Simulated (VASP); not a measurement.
# YTe (I4/mmm) in VASP: single point with PBEsol

Aim: the single point of YTe with PBEsol.

Everything below comes from runs of VASP 6.6.1. Logs are shortened: lines on timing, memory, paths and dates and some standing lists are left out, and cuts for length are marked.

## (1) The cell of the first run

It takes space group I4/mmm (No. 139, tetragonal). The conventional cell has a = 4.310 Å, b = 4.310 Å, c = 6.339 Å, α = 90.00°, β = 90.00°, γ = 90.00°. Within 4.0 Å of Y (site symmetry 4/mmm) lie 6 Te at 3.05 to 3.17 Å. Within 4.0 Å of Te (site symmetry 4/mmm) lie 6 Y at 3.05 to 3.17 Å.

## (2) Single point, PBEsol (strain +0.000 along x and y, +0.040 along z)

INCAR reads:

```
ALGO = Normal
EDIFF = 1E-6
ENCUT = 520
GGA = PS
ISIF = 2
ISMEAR = 0
LASPH = True
LCHARG = False
LREAL = False
LWAVE = False
NBANDS = 16
NELM = 60
PREC = Accurate
SIGMA = 0.15
```

KPOINTS reads:

```
k-points
0
Gamma
  14 14 14
```

POSCAR reads:

```
YTe
1.0
    0.0000000000      3.0475000000      3.1694000000
    3.0475000000      0.0000000000      3.1694000000
    3.0475000000      3.0475000000      0.0000000000
Y Te
1 1
Direct
    0.0000000000      0.0000000000      0.0000000000
    0.5000000000      0.5000000000      0.5000000000
```

Potentials or basis: VASP PAW PBE potentials, release 64 (Y_sv, Te).

The run is started by

```
$ cat potpaw_PBE.64/Y_sv/POTCAR potpaw_PBE.64/Te/POTCAR > POTCAR
$ mpirun -np 1 vasp_std > vasp.out
```

OUTCAR:

```text
EDIFF = 1E-6
   ENCUT = 520
   GGA = PS
   ISIF = 2
   ISMEAR = 0
   LASPH = True
   LREAL = False
   NELM = 60
   PREC = Accurate

 ion  position               nearest neighbor table
   1  0.000  0.000  0.000-   2 3.05   2 3.05   2 3.05   2 3.05   2 3.17   2 3.17
   2  0.500  0.500  0.500-   1 3.05   1 3.05   1 3.05   1 3.05   1 3.17   1 3.17

  LATTYP: Found a body centered tetragonal cell.
 ALAT       =     4.3098158313
 C/A-ratio  =     1.4707821049

  Lattice vectors:

 A1 = (  -3.0475000000,   0.0000000000,   3.1694000000)
 A2 = (   3.0475000000,   0.0000000000,   3.1694000000)
 A3 = (   0.0000000000,   3.0475000000,  -3.1694000000)

Analysis of symmetry for initial positions (statically):
=====================================================================
 Subroutine PRICEL returns:
 Original cell was already a primitive cell.

 Routine SETGRP: Setting up the symmetry group for a
 body centered tetragonal supercell.

 Subroutine GETGRP returns: Found 16 space group operations
 (whereof 16 operations were pure point group operations)
 out of a pool of 16 trial point group operations.

The static configuration has the point symmetry D_4h.

Analysis of symmetry for dynamics (positions and initial velocities):
=====================================================================
 Subroutine PRICEL returns:
 Original cell was already a primitive cell.

 Routine SETGRP: Setting up the symmetry group for a
 body centered tetragonal supercell.

 Subroutine GETGRP returns: Found 16 space group operations
 (whereof 16 operations were pure point group operations)
 out of a pool of 16 trial point group operations.

The dynamic configuration has the point symmetry D_4h.

 Subroutine INISYM returns: Found 16 space group operations
 (whereof 16 operations are pure point group operations),
 and found     1 'primitive' translations

----------------------------------------------------------------------------------------

                                     Primitive cell

  volume of cell :      58.8701

  direct lattice vectors                    reciprocal lattice vectors
     0.000000000  3.047500000  3.169400000    -0.164068909  0.164068909  0.157758566
     3.047500000  0.000000000  3.169400000     0.164068909 -0.164068909  0.157758566
     3.047500000  3.047500000  0.000000000     0.164068909  0.164068909 -0.157758566

  length of vectors
     4.396857129  4.396857129  4.309815831     0.280579720  0.280579720  0.280579720

  position of ions in fractional coordinates (direct lattice)
     0.000000000  0.000000000  0.000000000
     0.500000000  0.500000000  0.500000000

  ion indices of the primitive-cell ions
   primitive index   ion index
                 1           1
                 2           2

----------------------------------------------------------------------------------------

 KPOINTS: k-points

Automatic generation of k-mesh.
 Grid dimensions read from file:
 generate k-points for:   14   14   14

 Generating k-lattice:

  Cartesian coordinates                     Fractional coordinates (reciprocal lattice)
    -0.011719208  0.011719208  0.011268469     0.071428571  0.000000000  0.000000000
     0.011719208 -0.011719208  0.011268469     0.000000000  0.071428571  0.000000000
     0.011719208  0.011719208 -0.011268469     0.000000000  0.000000000  0.071428571

  Length of vectors
     0.020041409  0.020041409  0.020041409

  Shift w.r.t. Gamma in fractional coordinates (k-lattice)
     0.000000000  0.000000000  0.000000000

 Subroutine IBZKPT returns following result:
 ===========================================

 Found    244 irreducible k-points:

 Following reciprocal coordinates:
            Coordinates               Weight
  0.000000  0.000000  0.000000      1.000000
  0.071429  0.000000  0.000000      8.000000
  0.142857  0.000000  0.000000      8.000000
  0.214286  0.000000  0.000000      8.000000
  0.285714  0.000000  0.000000      8.000000
  0.357143  0.000000  0.000000      8.000000
[... 16 lines left out ...]
  0.214286  0.142857  0.000000      8.000000
  0.285714  0.142857  0.000000      8.000000
 [... further k-points ...]
   k-points           NKPTS =    244   k-points in BZ     NKDIM =    244   number of bands    NBANDS=     16
   number of dos      NEDOS =    301   number of ions     NIONS =      2
   total plane-waves  NPLWV =  41472
   dimension x,y,z NGX =    36 NGY =   36 NGZ =   32
   dimension x,y,z NGXF=    72 NGYF=   72 NGZF=   64
   ions per type =               1   1
   NGX,Y,Z   is equivalent  to a cutoff of  13.61, 13.61, 12.34 a.u.
   NGXF,Y,Z  is equivalent  to a cutoff of  27.22, 27.22, 24.69 a.u.
 SYSTEM =  unknown system
   PREC   = accura    normal or accurate (medium, high low for compatibility)
   ISTART =      0    job   : 0-new  1-cont  2-samecut
   ICHARG =      2    charge: 1-file 2-atom 10-const
   ISPIN  =      1    spin polarized calculation?
   LNONCOLLINEAR =      F non collinear calculations
   LSORBIT =      F    spin-orbit coupling
   LASPH  =      T    aspherical Exc in radial PAW
   ENCUT  =  520.0 eV  38.22 Ry    6.18 a.u.   8.18  8.18  8.01*2*pi/ulx,y,z
   NELM   =     60;   NELMIN=  2; NELMDL= -5     # of ELM steps
   EDIFF  = 0.1E-05   stopping-criterion for ELM
   LREAL  =      F    real-space projection
   EDIFFG = 0.1E-04   stopping-criterion for IOM
   NSW    =      0    number of steps for IOM
   IBRION =     -1    ionic relax: 0-MD 1-quasi-New 2-CG
   NFREE  =      0    steps in history (QN), initial steepest desc. (CG)
   ISIF   =      2    stress and relaxation
   ISYM   =      2    0-nonsym 1-usesym 2-fastsym
   POTIM  = 0.5000    time-step for ionic-motion
   TEBEG  =    0.0;   TEEND  =   0.0 temperature during run
   PSTRESS=    0.0 pullay stress
   NELECT =      17.0000    total number of electrons
   NUPDOWN=      -1.0000    fix difference up-down
   EMIN   =  10.00;   EMAX   =-10.00  energy-range for DOS
   EFERMI =   0.00;   METHOD = LEGACY
   ISMEAR =     0;   SIGMA  =   0.15  broadening in eV -4-tet -1-fermi 0-gaus
   EFERMI_NEDOS =   21; number of points for ismear=-14 and -15
   IALGO  =     38    algorithm
   IMIX   =      4    mixing-type and parameters
     AMIX     =   0.40;   BMIX     =  1.00
     AMIX_MAG =   1.60;   BMIX_MAG =  1.00
  volume/ion in A,a.u.               =      29.44       198.64
  Fermi-wavevector in a.u.,A,eV,Ry     =   1.082081  2.044836 15.931043  1.170899
  Thomas-Fermi vector in A             =   2.218113
   LORBIT       =      0    0 simple, 1 ext, 2 COOP (PROOUT), +10 PAW based schemes
   GGA     = PS    functional components
   LHFCALC =     F    Hartree Fock is set to
   AEXX    =    0.0000 exact exchange contribution
   IVDW    =     0    specifies the selected vdW correction
   LEPSILON=     F    determine dielectric tensor
   LRPA    =     F    only Hartree local field effects (RPA)
 non-spin polarized calculation
 Gauss-broadening in eV      SIGMA  =   0.15
  energy-cutoff  :      520.00
  volume of cell :       58.87
 maximum number of plane-waves:      1604
 NGX is ok and might be reduce to    36
   NGX = 17   NGY = 17   NGZ = 17

 number of electron      16.9999999 magnetization

 Free energy of the ion-electron system (eV)
  ---------------------------------------------------
  ext. energy  EPLUGINS =         0.00000000
  ---------------------------------------------------
  free energy    TOTEN  =       -13.04870501 eV

  energy without entropy =      -13.03382861  energy(sigma->0) =      -13.04126681

 E-fermi :   6.5580     XC(G=0):  -9.8692

 val. band max:        6.5547190419   @ k =   0.5000   0.2143   0.0000
 cond. band min:       6.5925108158   @ k =   0.1429   0.0000   0.0000
 fundamental gap:      0.0377917739
 Fermi energy:         6.5579921002

 k-point     1 :       0.0000    0.0000    0.0000
  band No.  band energies     occupation
      1     -37.2436      2.00000
      2     -17.2520      2.00000
      3     -17.2480      2.00000
      4     -17.2480      2.00000
      5      -6.5782      2.00000
      6       4.2919      2.00000
[... 8 lines left out ...]
     15      11.7652      0.00000
     16      16.0774      0.00000

 k-point     2 :       0.0714    0.0000    0.0000
  band No.  band energies     occupation
      1     -37.2433      2.00000
      2     -17.2559      2.00000
      3     -17.2507      2.00000
      4     -17.2480      2.00000
      5      -6.5351      2.00000
      6       3.9258      2.00000
[... 8 lines left out ...]
     15      11.9351      0.00000
     16      15.3177      0.00000

 k-point     3 :       0.1429    0.0000    0.0000
  band No.  band energies     occupation
      1     -37.2425      2.00000
      2     -17.2725      2.00000
      3     -17.2527      2.00000
      4     -17.2481      2.00000
      5      -6.4107      2.00000
      6       3.1246      2.00000
[... 8 lines left out ...]
     15      12.3505      0.00000
     16      14.3656      0.00000

 k-point     4 :       0.2143    0.0000    0.0000
  band No.  band energies     occupation
      1     -37.2414      2.00000
      2     -17.2969      2.00000
      3     -17.2547      2.00000
      4     -17.2482      2.00000
      5      -6.2207      2.00000
      6       2.2725      2.00000
[... 8 lines left out ...]
     15      12.5302      0.00000
     16      13.8880      0.00000
[... 324 lines left out ...]
 k-point    22 :       0.1429    0.1429    0.0000
  band No.  band energies     occupation
      1     -37.2423      2.00000
      2     -17.2701      2.00000
      3     -17.2539      2.00000
      4     -17.2539      2.00000
      5      -6.3967      2.00000
      6       2.7609      2.00000
[... 8 lines left out ...]
     15      12.5454      0.00000
     16      13.7487      0.00000

 k-point    23 :       0.2143    0.1429    0.0000
  band No.  band energies     occupation
      1     -37.2416      2.00000
      2     -17.2834      2.00000
      3     -17.2564      2.00000
      4     -17.2563      2.00000
      5      -6.2819      2.00000
      6       2.2980      2.00000
[... 8 lines left out ...]
     15      12.7554      0.00000
     16      13.0117      0.00000

 k-point    24 :       0.2857    0.1429    0.0000
  band No.  band energies     occupation
      1     -37.2405      2.00000
      2     -17.3036      2.00000
      3     -17.2594      2.00000
      4     -17.2578      2.00000
      5      -6.1132      2.00000
      6       1.8142      2.00000
[... 8 lines left out ...]
     15      11.9729      0.00000
     16      13.2737      0.00000

 [... further k-points ...]

------------------------ aborting loop because EDIFF is reached ----------------------------------------

  FORCE on cell =-STRESS in cart. coord.  units (eV):
  Direction    XX          YY          ZZ          XY          YZ          ZX
  --------------------------------------------------------------------------------------
  -------------------------------------------------------------------------------------
  Total       -0.3557742     -0.3557742     -2.1312994      0.0000000      0.0000000      0.0000000
  in kB       -9.6825691     -9.6825691    -58.0043496      0.0000000      0.0000000      0.0000000
  external PRESSURE =     -25.7898293 kB  Pullay stress =       0.0000000 kB

 VOLUME and BASIS-vectors are now :
 -----------------------------------------------------------------------------
  energy-cutoff  :      520.00
  volume of cell :       58.87
      direct lattice vectors                 reciprocal lattice vectors
     0.000000000  3.047500000  3.169400000    -0.164068909  0.164068909  0.157758566
     3.047500000  0.000000000  3.169400000     0.164068909 -0.164068909  0.157758566
     3.047500000  3.047500000  0.000000000     0.164068909  0.164068909 -0.157758566

 POSITION                                       TOTAL-FORCE (eV/Angst)
 -----------------------------------------------------------------------------------
      0.00000      0.00000      0.00000        -0.000000     -0.000000     -0.000000
      3.04750      3.04750      3.16940         0.000000      0.000000      0.000000
 -----------------------------------------------------------------------------------
    total drift:                                0.000000      0.000000      0.000000

  FREE ENERGIE OF THE ION-ELECTRON SYSTEM (eV)
  ---------------------------------------------------
  free  energy   TOTEN  =       -13.0487050051 eV

  energy  without entropy=      -13.0338286107  energy(sigma->0) =      -13.04126681
```

Wall time 4.7 min (1 thread of Intel Xeon Platinum 8375C at 2.90GHz (Ice Lake), shared host); peak memory 0.41 GiB.

What came out:

```yaml
Free_energy: -13.0487 eV
Pressure: -2.6 GPa
Band_gap_on_the_k_mesh: zero (an odd number of electrons rules out a gap without spin polarisation)
```

Levels at points of the mesh, in eV from the Fermi level:
| k point | band 5 | band 6 | band 7 | band 8 | band 9 | band 10 | band 11 | band 12 | band 13 | band 14 |
| --- | --- | --- | --- | --- | --- | --- | --- | --- | --- | --- |
| (0.00, 0.00, 0.00) | -13.14 | -2.27 | -2.22 | -2.22 | -0.44 | -0.16 | -0.16 | 0.14 | 0.39 | 1.26 |
| (0.50, 0.00, 0.00) | -12.09 | -6.23 | -4.09 | -4.09 | 1.47 | 1.65 | 1.74 | 1.82 | 4.22 | 4.63 |
| (0.50, 0.50, 0.00) | -12.40 | -5.17 | -3.22 | -3.22 | -1.85 | 1.13 | 1.35 | 2.43 | 2.43 | 2.99 |
| (0.50, 0.00, 0.50) | -12.34 | -5.02 | -3.42 | -3.35 | -1.84 | 1.10 | 1.38 | 2.31 | 2.51 | 3.09 |

Caveat: the cell differs from its parent crystal (strain +0.000 along x and y, +0.040 along z); the PAW data sets were made with another functional, which shifts forces and pressure a little; spin-orbit coupling is left out, which moves the levels of the heavy elements; an odd number of electrons without spin polarisation forces a metal; a magnetic or distorted state may lie lower.

The gap in the log of VASP goes by the Fermi energy; the results here count the filled bands.